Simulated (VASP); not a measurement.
# Hf8AlO16 (a cell with a defect) in VASP: further runs, part 2 of 2

VASP 6.6.1. Earlier steps stand in the parts before.

## Step 4: Single point, PBE

INCAR

```
ALGO = Normal ; EDIFF = 1E-6
ENCUT = 520 ; GGA = PE
GGA_COMPAT = F ; ISIF = 2
ISMEAR = -1 ; LASPH = T
LCHARG = F ; LREAL = F
LWAVE = F ; NBANDS = 108
NELECT = 178.0 ; NELM = 120
PREC = Accurate ; SIGMA = 0.01
```

KPOINTS

```
k-points
0
Gamma
  1 1 1
```

POSCAR

```
Hf8AlO16
1.0
    0.0000000000      5.0697034780      5.1017273329
    5.2943205230      0.0000000000      5.1017273329
    5.2943205230      5.0697034780      0.0000000000
Hf O Al
8 16 1
Direct
    0.2467571992      0.0126184803      0.0130730654
    0.7480361782      0.5015223006      0.5479419164
    0.2989977056      0.4493143174      0.9663394519
    0.7747596918      0.9468582642      0.4928030369
    0.2268628702      0.0252221870      0.4963334854
    0.7308254453      0.5112055228      0.0335262029
    0.2428877883      0.4870420633      0.4839565146
    0.7368208905      1.0180477149      0.9396614195
    0.0496182971      0.3223601868      0.0424906913
    0.5309471636      0.8220197520      0.5491594329
    0.4169282370      0.4639543466      0.6511034168
    0.9052905214      1.0083440366      0.1178263473
    0.1102956584      0.3831139627      0.3365347345
    0.6007701347      0.8834575963      0.8526666802
    0.3140585897      0.6575684515      0.1145235031
    0.8568646697      0.1425264485      0.6024353163
    0.1346816479      0.8570833740      0.4032869873
    0.6341967161      0.3569287846      0.9033228837
    0.4066162036      0.0864133169      0.1397394673
    0.9030900520      0.5617033078      0.6975427780
    0.2199275775      0.1564403059      0.7007924748
    0.7419801042      0.6692842260      0.2041965857
    0.0702478573      0.7694934038      0.8785202192
    0.5803278362      0.2861295389      0.3352814774
    1.0010115663      0.7123236098      0.1876026569
```

Potentials or basis: VASP PAW PBE potentials, release 64 (Hf_pv, O, Al).

Launch:

```bash
$ cat potpaw_PBE.64/Hf_pv/POTCAR potpaw_PBE.64/O/POTCAR potpaw_PBE.64/Al/POTCAR > POTCAR
$ mpirun -np 1 vasp_gam > vasp.out
```

OUTCAR:

```text
EDIFF = 1E-6
   ENCUT = 520
   GGA = PE
   ISIF = 2
   ISMEAR = -1
   LASPH = T
   LREAL = F
   NELECT = 178.0
   NELM = 120
   PREC = Accurate

 ion  position               nearest neighbor table
   1  0.247  0.013  0.013-  21 2.03   9 2.07  14 2.15  19 2.16  15 2.17  12 2.20  17 2.32  25 2.89
                             3 3.24   8 3.31   4 3.51   5 3.52   7 3.60   6 3.61   7 3.63   6 3.72
   2  0.748  0.502  0.548-  10 2.09  18 2.12  22 2.17  20 2.20  16 2.22  11 2.23  13 2.28  25 2.55
                             4 3.18   3 3.21   8 3.21   7 3.31   5 3.54   6 3.54   6 3.80   5 3.83
   3  0.299  0.449  0.966-  11 2.00  18 2.03  23 2.08   9 2.13  19 2.18  13 2.26  15 2.35  25 2.60
                             8 3.20   2 3.21   1 3.24   5 3.48   7 3.61   6 3.63   6 3.69   7 3.76
   4  0.775  0.947  0.493-  10 2.14  24 2.16  17 2.16  14 2.20  12 2.29  20 2.34  16 2.36  25 2.89
                             2 3.18   7 3.40   8 3.44   1 3.51   6 3.56   5 3.58   5 3.68   6 3.72
   5  0.227  0.025  0.496-  10 2.04  17 2.13  21 2.14  13 2.14  19 2.18  16 2.20  23 2.49   7 3.41
                             8 3.44   3 3.48   1 3.52   2 3.54   4 3.58   4 3.68   3 3.80   1 3.81
   6  0.731  0.511  0.034-   9 2.03  20 2.07  24 2.10  22 2.15  14 2.24  18 2.29  15 2.50   8 3.44
                             7 3.46   2 3.54   4 3.56   1 3.61   3 3.63   3 3.69   4 3.72   1 3.72
   7  0.243  0.487  0.484-  11 2.04  20 2.14  21 2.14  24 2.20  15 2.22  17 2.25  13 2.29  25 2.76
                             2 3.31   4 3.40   5 3.41   6 3.46   1 3.60   3 3.61   1 3.63   3 3.76
   8  0.737  0.018  0.940-  16 2.01  19 2.06  18 2.12  12 2.13  14 2.14  23 2.19  22 2.27  25 2.62
                             3 3.20   2 3.21   1 3.31   5 3.44   6 3.44   4 3.44
   9  0.050  0.322  0.042-   6 2.03   1 2.07   3 2.13
  10  0.531  0.822  0.549-   5 2.04   2 2.09   4 2.14
  11  0.417  0.464  0.651-   3 2.00   7 2.04   2 2.23
  12  0.905  0.008  0.118-  25 1.78   8 2.13   1 2.20   4 2.29
  13  0.110  0.383  0.337-  25 1.97   5 2.14   3 2.26   2 2.28   7 2.29
  14  0.601  0.883  0.853-   8 2.14   1 2.15   4 2.20   6 2.24
  15  0.314  0.658  0.115-  25 1.92   1 2.17   7 2.22   3 2.35   6 2.50
  16  0.857  0.143  0.602-   8 2.01   5 2.20   2 2.22   4 2.36
  17  0.135  0.857  0.403-   5 2.13   4 2.16   7 2.25   1 2.32
  18  0.634  0.357  0.903-   3 2.03   2 2.12   8 2.12   6 2.29
  19  0.407  0.086  0.140-   8 2.06   1 2.16   3 2.18   5 2.18
  20  0.903  0.562  0.698-   6 2.07   7 2.14   2 2.20   4 2.34
  21  0.220  0.156  0.701-   1 2.03   5 2.14   7 2.14
[... 200 lines left out ...]
 NGX is ok and might be reduce to    54
   NGX = 27   NGY = 27   NGZ = 27

 number of electron     177.9999995 magnetization

 Free energy of the ion-electron system (eV)
  ---------------------------------------------------
  ext. energy  EPLUGINS =         0.00000000
  ---------------------------------------------------
  free energy    TOTEN  =      -248.68572257 eV

  energy without entropy =     -248.68572257  energy(sigma->0) =     -248.68572257

 E-fermi :   6.6103     XC(G=0): -11.7371

 val. band max:        6.3371449426   @ k =   0.0000   0.0000   0.0000
 cond. band min:       8.0843947477   @ k =   0.0000   0.0000   0.0000
 fundamental gap:      1.7472498051
 Fermi energy:         6.6102910650

 k-point     1 :       0.0000    0.0000    0.0000
  band No.  band energies     occupation
      1     -25.8676      2.00000
      2     -25.8214      2.00000
      3     -25.7695      2.00000
      4     -25.7378      2.00000
      5     -25.6948      2.00000
      6     -25.6569      2.00000
[... 93 lines left out ...]
    100       9.5404      0.00000
    101       9.6550      0.00000
 [bands above 101 left out]

------------------------ aborting loop because EDIFF is reached ----------------------------------------

  FORCE on cell =-STRESS in cart. coord.  units (eV):
  Direction    XX          YY          ZZ          XY          YZ          ZX
  --------------------------------------------------------------------------------------
  -------------------------------------------------------------------------------------
  Total        4.0960006      0.1095829      2.8702929      0.5260188     -2.4479641     -4.9419527
  in kB       23.9624139      0.6410819     16.7917816      3.0773142    -14.3210746    -28.9114011
  external PRESSURE =      13.7984258 kB  Pullay stress =       0.0000000 kB

 VOLUME and BASIS-vectors are now :
 -----------------------------------------------------------------------------
  energy-cutoff  :      520.00
  volume of cell :      273.87
      direct lattice vectors                 reciprocal lattice vectors
     0.000000000  5.069703478  5.101727333    -0.094440825  0.098625098  0.098006022
     5.294320523  0.000000000  5.101727333     0.094440825 -0.098625098  0.098006022
     5.294320523  5.069703478  0.000000000     0.094440825  0.098625098 -0.098006022

 POSITION                                       TOTAL-FORCE (eV/Angst)
 -----------------------------------------------------------------------------------
      0.13602      1.31726      1.32326         0.089244      0.154749      0.327099
      5.55620      6.57022      6.37491         0.269311      0.154033      0.328964
      7.49492      6.41488      3.81768        -0.080261      0.112983      0.038410
      7.62203      6.42617      8.78323        -0.204740      0.102351      0.016919
      2.76128      3.66639      1.28607        -0.259444     -0.144647      0.446833
      2.88398      3.87504      6.33650        -0.142136      0.144342      0.409793
[... 17 lines left out ...]
      3.28995      4.64187      4.42043        -0.071883     -0.004626      0.035311
      4.76450      0.95622      3.63924         0.037346      0.026061     -0.044849
 -----------------------------------------------------------------------------------
    total drift:                               -0.000079      0.000674      0.000253

  FREE ENERGIE OF THE ION-ELECTRON SYSTEM (eV)
  ---------------------------------------------------
  free  energy   TOTEN  =      -248.6857225717 eV

  energy  without entropy=     -248.6857225717  energy(sigma->0) =     -248.68572257
```

stdout:

```text
POSCAR found type information on POSCAR HfO Al
 POSCAR found :  3 types and      25 ions
 scaLAPACK will be used
 -----------------------------------------------------------------------------
|                                                                             |
|                                                                             |
|     You have a (more or less) 'large supercell' and for larger cells it     |
|     might be more efficient to use real-space projection operators.         |
|     Therefore, try LREAL= Auto in the INCAR file.                           |
|     Mind: For very accurate calculation, you might also keep the            |
|     reciprocal projection scheme (i.e. LREAL=.FALSE.).                      |
|                                                                             |
 -----------------------------------------------------------------------------

 LDA part: xc-table for (Slater+PW92), standard interpolation
 POSCAR, INCAR and KPOINTS ok, starting setup
 FFT: planning ... GRIDC
 FFT: planning ... GRID_SOFT
 FFT: planning ... GRID
 WAVECAR not read
 entering main loop
 the old and the new charge density differ
 old charge density:   179.00000 new  178.00000
    0.146E+02
```

Run time: 85 s. Hardware: 1 thread of Intel Xeon 8481C, shared host; peak memory 0.41 GiB.

Results:

- Free energy: -248.6857 eV
- Largest force: 0.537 eV/Å

Forces on the atoms (eV/Å):
```
Hf   0.089  0.155  0.327
Hf   0.269  0.154  0.329
Hf  -0.080  0.113  0.038
Hf  -0.205  0.102  0.017
Hf  -0.259 -0.145  0.447
Hf  -0.142  0.144  0.410
Hf   0.210 -0.095  0.187
Hf   0.023 -0.187  0.026
O    0.022  0.121  0.122
O    0.029  0.131 -0.053
O   -0.258  0.018 -0.160
O    0.020  0.027  0.110
O   -0.108  0.184 -0.294
O    0.121 -0.044 -0.013
O    0.115 -0.048 -0.004
O    0.206  0.022 -0.154
O    0.067 -0.138 -0.361
O   -0.028 -0.201 -0.252
O    0.056 -0.110 -0.104
O   -0.082 -0.201 -0.131
O   -0.068 -0.057 -0.344
O    0.070 -0.046 -0.107
O   -0.031  0.078 -0.026
O   -0.072 -0.005  0.035
Al   0.037  0.026 -0.045
```

Caveat: the k points lie up to 1.06 Å⁻¹ apart, too coarse for converged energies, forces and pressures; the cell carries a net charge on a neutralising background, which shifts energy and pressure; the cell is charged against a uniform background, so pressure and absolute levels hang on convention; spin-orbit coupling is left out, which moves the levels of the heavy elements.
